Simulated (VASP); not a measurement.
# TiRh (P4/mmm) in VASP: further runs

Runs on TiRh. Level: r2SCAN. Tasks: single point.

Program: VASP 6.6.1. These are calculated values, not measurements. Logs are shortened: lines on timing, memory, paths and dates and some standing lists are left out, and cuts for length are marked.

## 1. The cell of the first run

It takes space group P4/mmm (No. 123, tetragonal). Conventional cell: a = 3.096 Å, b = 3.096 Å, c = 3.469 Å, α = 90.00°, β = 90.00°, γ = 90.00°. Within 3.7 Å of Ti (site symmetry 4/mmm) lie 8 Rh at 2.79 Å and 6 Ti at 3.10 to 3.47 Å. Within 3.7 Å of Rh (site symmetry 4/mmm) lie 8 Ti at 2.79 Å and 6 Rh at 3.10 to 3.47 Å.

## 2. Single point, r2SCAN

Input file POSCAR:

```
TiRh
1.0
    3.0964000000      0.0000000000      0.0000000000
    0.0000000000      3.0964000000      0.0000000000
    0.0000000000      0.0000000000      3.4689000000
Ti Rh
1 1
Direct
    0.5000000000      0.5000000000      0.5000000000
    0.0000000000      0.0000000000      0.0000000000
```

Input file INCAR.step1:

```
SYSTEM = TiRh
PREC = Accurate ; ENCUT = 520
ISMEAR = 1 ; SIGMA = 0.2
LREAL = .False. ; LASPH = .True.
NELM = 80 ; NBANDS = 20
GGA = PE ; ALGO = Normal
EDIFF = 1E-4 ; LWAVE = .True.
LCHARG = .False.
```

Input file INCAR.step2:

```
SYSTEM = TiRh
PREC = Accurate ; ENCUT = 520
EDIFF = 1E-6 ; ISMEAR = 1
SIGMA = 0.2 ; LREAL = .False.
LASPH = .True. ; NELM = 80
ALGO = Normal ; ISIF = 2
LWAVE = .False. ; LCHARG = .False.
METAGGA = R2SCAN ; LMIXTAU = .True.
NBANDS = 20 ; ISTART = 1
```

Input file KPOINTS:

```
regular mesh
0
Gamma
  16 16 14
  0 0 0
```

Potentials or basis: VASP PAW PBE potentials, release 64 (Ti_sv, Rh_pv).

Started as:

```sh
$ cat potpaw_PBE.64/Ti_sv/POTCAR potpaw_PBE.64/Rh_pv/POTCAR > POTCAR
$ cp INCAR.step1 INCAR
$ mpirun -np 1 vasp_std > vasp.out
$ cp INCAR.step2 INCAR
$ mpirun -np 1 vasp_std > vasp.out
```

OUTCAR:

```text
SYSTEM = TiRh
   PREC = Accurate
   ENCUT = 520
   EDIFF = 1E-6
   ISMEAR = 1
   LREAL = .False.
   LASPH = .True.
   NELM = 80
   ISIF = 2
   METAGGA = R2SCAN
   ISTART = 1

 ion  position               nearest neighbor table
   1  0.500  0.500  0.500-   2 2.79   2 2.79   2 2.79   2 2.79   2 2.79   2 2.79   2 2.79   2 2.79

   2  0.000  0.000  0.000-   1 2.79   1 2.79   1 2.79   1 2.79   1 2.79   1 2.79   1 2.79   1 2.79

  LATTYP: Found a simple tetragonal cell.
 ALAT       =     3.0964000000
 C/A-ratio  =     1.1203009947

  Lattice vectors:

 A1 = (   3.0964000000,   0.0000000000,   0.0000000000)
 A2 = (   0.0000000000,   3.0964000000,   0.0000000000)
 A3 = (   0.0000000000,   0.0000000000,   3.4689000000)

Analysis of symmetry for initial positions (statically):
=====================================================================
 Subroutine PRICEL returns:
 Original cell was already a primitive cell.

 Routine SETGRP: Setting up the symmetry group for a
 simple tetragonal supercell.

 Subroutine GETGRP returns: Found 16 space group operations
 (whereof 16 operations were pure point group operations)
 out of a pool of 16 trial point group operations.

The static configuration has the point symmetry D_4h.

Analysis of symmetry for dynamics (positions and initial velocities):
=====================================================================
 Subroutine PRICEL returns:
 Original cell was already a primitive cell.

 Routine SETGRP: Setting up the symmetry group for a
 simple tetragonal supercell.

 Subroutine GETGRP returns: Found 16 space group operations
 (whereof 16 operations were pure point group operations)
 out of a pool of 16 trial point group operations.

The dynamic configuration has the point symmetry D_4h.

 Subroutine INISYM returns: Found 16 space group operations
 (whereof 16 operations are pure point group operations),
 and found     1 'primitive' translations

----------------------------------------------------------------------------------------

                                     Primitive cell

  volume of cell :      33.2587

  direct lattice vectors                    reciprocal lattice vectors
     3.096400000  0.000000000  0.000000000     0.322955690  0.000000000  0.000000000
     0.000000000  3.096400000  0.000000000     0.000000000  0.322955690  0.000000000
     0.000000000  0.000000000  3.468900000     0.000000000  0.000000000  0.288275822

  length of vectors
     3.096400000  3.096400000  3.468900000     0.322955690  0.322955690  0.288275822

  position of ions in fractional coordinates (direct lattice)
     0.500000000  0.500000000  0.500000000
     0.000000000  0.000000000  0.000000000

  ion indices of the primitive-cell ions
   primitive index   ion index
                 1           1
                 2           2

----------------------------------------------------------------------------------------

 KPOINTS: regular mesh

Automatic generation of k-mesh.
 Grid dimensions read from file:
 generate k-points for:   16   16   14

 Generating k-lattice:

  Cartesian coordinates                     Fractional coordinates (reciprocal lattice)
     0.020184731  0.000000000  0.000000000     0.062500000  0.000000000  0.000000000
     0.000000000  0.020184731  0.000000000     0.000000000  0.062500000  0.000000000
     0.000000000  0.000000000  0.020591130     0.000000000  0.000000000  0.071428571

  Length of vectors
     0.020184731  0.020184731  0.020591130

  Shift w.r.t. Gamma in fractional coordinates (k-lattice)
     0.000000000  0.000000000  0.000000000

 Subroutine IBZKPT returns following result:
 ===========================================

 Found    360 irreducible k-points:

 Following reciprocal coordinates:
            Coordinates               Weight
  0.000000  0.000000  0.000000      1.000000
  0.062500  0.000000  0.000000      4.000000
  0.125000  0.000000  0.000000      4.000000
  0.187500  0.000000  0.000000      4.000000
  0.250000  0.000000  0.000000      4.000000
  0.312500  0.000000  0.000000      4.000000
[... 16 lines left out ...]
  0.437500  0.125000  0.000000      8.000000
  0.500000  0.125000  0.000000      4.000000
 [... further k-points ...]
   k-points           NKPTS =    360   k-points in BZ     NKDIM =    360   number of bands    NBANDS=     20
   number of dos      NEDOS =    301   number of ions     NIONS =      2
   total plane-waves  NPLWV =  16128
   dimension x,y,z NGX =    24 NGY =   24 NGZ =   28
   dimension x,y,z NGXF=    48 NGYF=   48 NGZF=   56
   ions per type =               1   1
   NGX,Y,Z   is equivalent  to a cutoff of  12.89, 12.89, 13.42 a.u.
   NGXF,Y,Z  is equivalent  to a cutoff of  25.77, 25.77, 26.84 a.u.
 SYSTEM =  TiRh
   PREC   = accura    normal or accurate (medium, high low for compatibility)
   ISTART =      1    job   : 0-new  1-cont  2-samecut
   ICHARG =      0    charge: 1-file 2-atom 10-const
   ISPIN  =      1    spin polarized calculation?
   LNONCOLLINEAR =      F non collinear calculations
   LSORBIT =      F    spin-orbit coupling
   LASPH  =      T    aspherical Exc in radial PAW
   ENCUT  =  520.0 eV  38.22 Ry    6.18 a.u.   5.76  5.76  6.45*2*pi/ulx,y,z
   NELM   =     80;   NELMIN=  2; NELMDL=  0     # of ELM steps
   EDIFF  = 0.1E-05   stopping-criterion for ELM
   LREAL  =      F    real-space projection
   EDIFFG = 0.1E-04   stopping-criterion for IOM
   NSW    =      0    number of steps for IOM
   IBRION =     -1    ionic relax: 0-MD 1-quasi-New 2-CG
   NFREE  =      0    steps in history (QN), initial steepest desc. (CG)
   ISIF   =      2    stress and relaxation
   ISYM   =      2    0-nonsym 1-usesym 2-fastsym
   POTIM  = 0.5000    time-step for ionic-motion
   TEBEG  =    0.0;   TEEND  =   0.0 temperature during run
   PSTRESS=    0.0 pullay stress
   NELECT =      27.0000    total number of electrons
   NUPDOWN=      -1.0000    fix difference up-down
   EMIN   =  10.00;   EMAX   =-10.00  energy-range for DOS
   EFERMI =   0.00;   METHOD = LEGACY
   ISMEAR =     1;   SIGMA  =   0.20  broadening in eV -4-tet -1-fermi 0-gaus
   EFERMI_NEDOS =   21; number of points for ismear=-14 and -15
   IALGO  =     38    algorithm
   IMIX   =      4    mixing-type and parameters
     AMIX     =   0.40;   BMIX     =  1.00
     AMIX_MAG =   1.60;   BMIX_MAG =  1.00
  volume/ion in A,a.u.               =      16.63       112.22
  Fermi-wavevector in a.u.,A,eV,Ry     =   1.527194  2.885978 31.733148  2.332321
  Thomas-Fermi vector in A             =   2.635123
   LORBIT       =      0    0 simple, 1 ext, 2 COOP (PROOUT), +10 PAW based schemes
   METAGGA = R2SCAN    functional components
   LHFCALC =     F    Hartree Fock is set to
   AEXX    =    0.0000 exact exchange contribution
   IVDW    =     0    specifies the selected vdW correction
   LEPSILON=     F    determine dielectric tensor
   LRPA    =     F    only Hartree local field effects (RPA)
 non-spin polarized calculation
 Methfessel and Paxton  Order N= 1 SIGMA  =   0.20
  energy-cutoff  :      520.00
  volume of cell :       33.26
 maximum number of plane-waves:       913
 NGX is ok and might be reduce to    24
   NGX = 11   NGY = 11   NGZ = 13

 number of electron      27.0000007 magnetization

 Free energy of the ion-electron system (eV)
  ---------------------------------------------------
  ext. energy  EPLUGINS =         0.00000000
  ---------------------------------------------------
  free energy    TOTEN  =       -38.44517668 eV

  energy without entropy =      -38.44124605  energy(sigma->0) =      -38.44386647

 E-fermi :   9.2608     XC(G=0): -13.3015

 val. band max:        9.2582192633   @ k =   0.3750   0.1250   0.0714
 cond. band min:       9.2626928362   @ k =   0.5000   0.0625   0.2143
 fundamental gap:      0.0044735729
 Fermi energy:         9.2607584772

 k-point     1 :       0.0000    0.0000    0.0000
  band No.  band energies     occupation
      1     -50.9021      2.00000
      2     -38.7330      2.00000
      3     -38.7323      2.00000
      4     -38.7323      2.00000
      5     -26.0241      2.00000
      6     -25.9597      2.00000
[... 12 lines left out ...]
     19      15.4123      0.00000
     20      18.8093      0.00000

 k-point     2 :       0.0625    0.0000    0.0000
  band No.  band energies     occupation
      1     -50.9014      2.00000
      2     -38.7359      2.00000
      3     -38.7326      2.00000
      4     -38.7319      2.00000
      5     -26.0237      2.00000
      6     -25.9676      2.00000
[... 12 lines left out ...]
     19      15.6808      0.00000
     20      18.4201      0.00000

 k-point     3 :       0.1250    0.0000    0.0000
  band No.  band energies     occupation
      1     -50.8994      2.00000
      2     -38.7461      2.00000
      3     -38.7314      2.00000
      4     -38.7309      2.00000
      5     -26.0226      2.00000
      6     -25.9900      2.00000
[... 12 lines left out ...]
     19      16.3731      0.00000
     20      17.4638      0.00000

 k-point     4 :       0.1875    0.0000    0.0000
  band No.  band energies     occupation
      1     -50.8965      2.00000
      2     -38.7614      2.00000
      3     -38.7296      2.00000
      4     -38.7294      2.00000
      5     -26.0235      2.00000
      6     -26.0210      2.00000
[... 12 lines left out ...]
     19      16.2728      0.00000
     20      17.3166      0.00000

 k-point     5 :       0.2500    0.0000    0.0000
  band No.  band energies     occupation
      1     -50.8930      2.00000
      2     -38.7794      2.00000
      3     -38.7276      2.00000
      4     -38.7275      2.00000
      5     -26.0627      2.00000
      6     -26.0191      2.00000
[... 12 lines left out ...]
     19      15.0624      0.00000
     20      18.4079      0.00000
[... 353 lines left out ...]
      6     -26.0145      2.00000
[... 12 lines left out ...]
     19      14.3139      0.00000
     20      19.8650      0.00000

 k-point    22 :       0.3750    0.1250    0.0000
  band No.  band energies     occupation
      1     -50.8837      2.00000
      2     -38.8118      2.00000
      3     -38.7388      2.00000
      4     -38.7222      2.00000
      5     -26.1300      2.00000
      6     -26.0126      2.00000
[... 12 lines left out ...]
     19      13.3552      0.00000
     20      21.0238      0.00000

 k-point    23 :       0.4375    0.1250    0.0000
  band No.  band energies     occupation
      1     -50.8817      2.00000
      2     -38.8220      2.00000
      3     -38.7379      2.00000
      4     -38.7210      2.00000
      5     -26.1515      2.00000
      6     -26.0113      2.00000
[... 12 lines left out ...]
     19      12.7455     -0.00000
     20      22.2011      0.00000

 k-point    24 :       0.5000    0.1250    0.0000
  band No.  band energies     occupation
      1     -50.8810      2.00000
      2     -38.8256      2.00000
      3     -38.7376      2.00000
      4     -38.7206      2.00000
      5     -26.1591      2.00000
      6     -26.0109      2.00000
[... 12 lines left out ...]
     19      12.5472     -0.00000
     20      22.7779      0.00000

 [... further k-points ...]

------------------------ aborting loop because EDIFF is reached ----------------------------------------

  FORCE on cell =-STRESS in cart. coord.  units (eV):
  Direction    XX          YY          ZZ          XY          YZ          ZX
  --------------------------------------------------------------------------------------
  -------------------------------------------------------------------------------------
  Total       -3.9674958     -3.9674958     -3.6895170      0.0000000      0.0000000      0.0000000
  in kB     -191.1266098   -191.1266098   -177.7355099      0.0000000      0.0000000      0.0000000
  external PRESSURE =    -186.6629098 kB  Pullay stress =       0.0000000 kB

 VOLUME and BASIS-vectors are now :
 -----------------------------------------------------------------------------
  energy-cutoff  :      520.00
  volume of cell :       33.26
      direct lattice vectors                 reciprocal lattice vectors
     3.096400000  0.000000000  0.000000000     0.322955690  0.000000000  0.000000000
     0.000000000  3.096400000  0.000000000     0.000000000  0.322955690  0.000000000
     0.000000000  0.000000000  3.468900000     0.000000000  0.000000000  0.288275822

 POSITION                                       TOTAL-FORCE (eV/Angst)
 -----------------------------------------------------------------------------------
      1.54820      1.54820      1.73445         0.000000      0.000000      0.000000
      0.00000      0.00000      0.00000         0.000000      0.000000      0.000000
 -----------------------------------------------------------------------------------
    total drift:                                0.000000      0.000000     -0.000000

  FREE ENERGIE OF THE ION-ELECTRON SYSTEM (eV)
  ---------------------------------------------------
  free  energy   TOTEN  =       -38.4451766797 eV

  energy  without entropy=      -38.4412460454  energy(sigma->0) =      -38.44386647
```

Run time: 3.8 min. Hardware: 1 thread of Intel Xeon 6975P-C (Granite Rapids), shared host; peak memory 0.35 GiB.

Results:

```yaml
Free_energy: -38.4452 eV
Pressure: -18.7 GPa
Band_gap_on_the_k_mesh: zero (an odd number of electrons rules out a gap without spin polarisation)
```

Stress tensor (GPa, compression positive):
```
-19.11   0.00   0.00
  0.00 -19.11   0.00
  0.00   0.00 -17.77
```

Caveat: the cell stands under tension; the PAW data sets were made with another functional, which shifts forces and pressure a little.

## 3. Single point, r2SCAN

This run uses another cell than the first one, of 17.03 Å³/atom.

Edit POSCAR of step 2 so:

```diff
@@ -4,3 +4,3 @@
     0.0000000000      3.0964000000      0.0000000000
-    0.0000000000      0.0000000000      3.4689000000
+    0.0000000000      0.0000000000      3.5535000000
 Ti Rh
```

Input file INCAR.step1:

```
ALGO = Normal ; EDIFF = 1E-4
ENCUT = 520 ; GGA = PE
ISMEAR = 1 ; LASPH = True
LCHARG = False ; LREAL = False
LWAVE = True ; NBANDS = 20
NELM = 100 ; PREC = Accurate
SIGMA = 0.2
```

Input file INCAR.step2:

```
ALGO = Normal ; EDIFF = 1E-6
ENCUT = 520 ; ISIF = 2
ISMEAR = 1 ; ISTART = 1
LASPH = True ; LCHARG = True
LELF = True ; LMIXTAU = True
LREAL = False ; LVHAR = True
LWAVE = False ; METAGGA = R2SCAN
NBANDS = 20 ; NELM = 100
PREC = Accurate ; SIGMA = 0.2
```

Input file KPOINTS:

```
k-points
0
Gamma
  16 16 14
```

Potentials or basis: VASP PAW PBE potentials, release 64 (Ti_sv, Rh_pv).

Started as:

```sh
$ cat potpaw_PBE.64/Ti_sv/POTCAR potpaw_PBE.64/Rh_pv/POTCAR > POTCAR
$ cp INCAR.step1 INCAR
$ mpirun -np 1 vasp_std > vasp.out
$ cp INCAR.step2 INCAR
$ mpirun -np 1 vasp_std > vasp.out
```

It took 4 min on 1 thread of Intel Xeon 6975P-C (Granite Rapids), shared host; peak memory 0.35 GiB.

The run converged. Its results:

- Free energy: -38.3464 eV
- Pressure: -21.4 GPa
- Band gap on the k mesh: zero (an odd number of electrons rules out a gap without spin polarisation)

Stress tensor (GPa, compression positive):
```
-21.31   0.00   0.00
  0.00 -21.31   0.00
  0.00   0.00 -21.48
```

Levels at points of the mesh, in eV from the Fermi level:
```
           k point  band 11  band 12  band 13  band 14  band 15  band 16
(0.00, 0.00, 0.00)    -2.18    -2.18    -1.54     0.28     1.18     2.20
(0.50, 0.00, 0.00)    -2.84    -2.19    -1.54    -0.58    -0.22     0.66
(0.50, 0.50, 0.00)    -3.73    -0.32     0.66     1.27     1.27     1.89
(0.00, 0.00, 0.50)    -2.02    -2.02    -1.25    -0.97    -0.70     0.79
(0.50, 0.00, 0.50)    -2.69    -1.31     0.14     0.31     0.37     0.67
(0.50, 0.50, 0.50)    -1.80    -1.34    -1.34    -0.96    -0.30     2.04
```

Caveat: the cell stands under tension; the PAW data sets were made with another functional, which shifts forces and pressure a little.
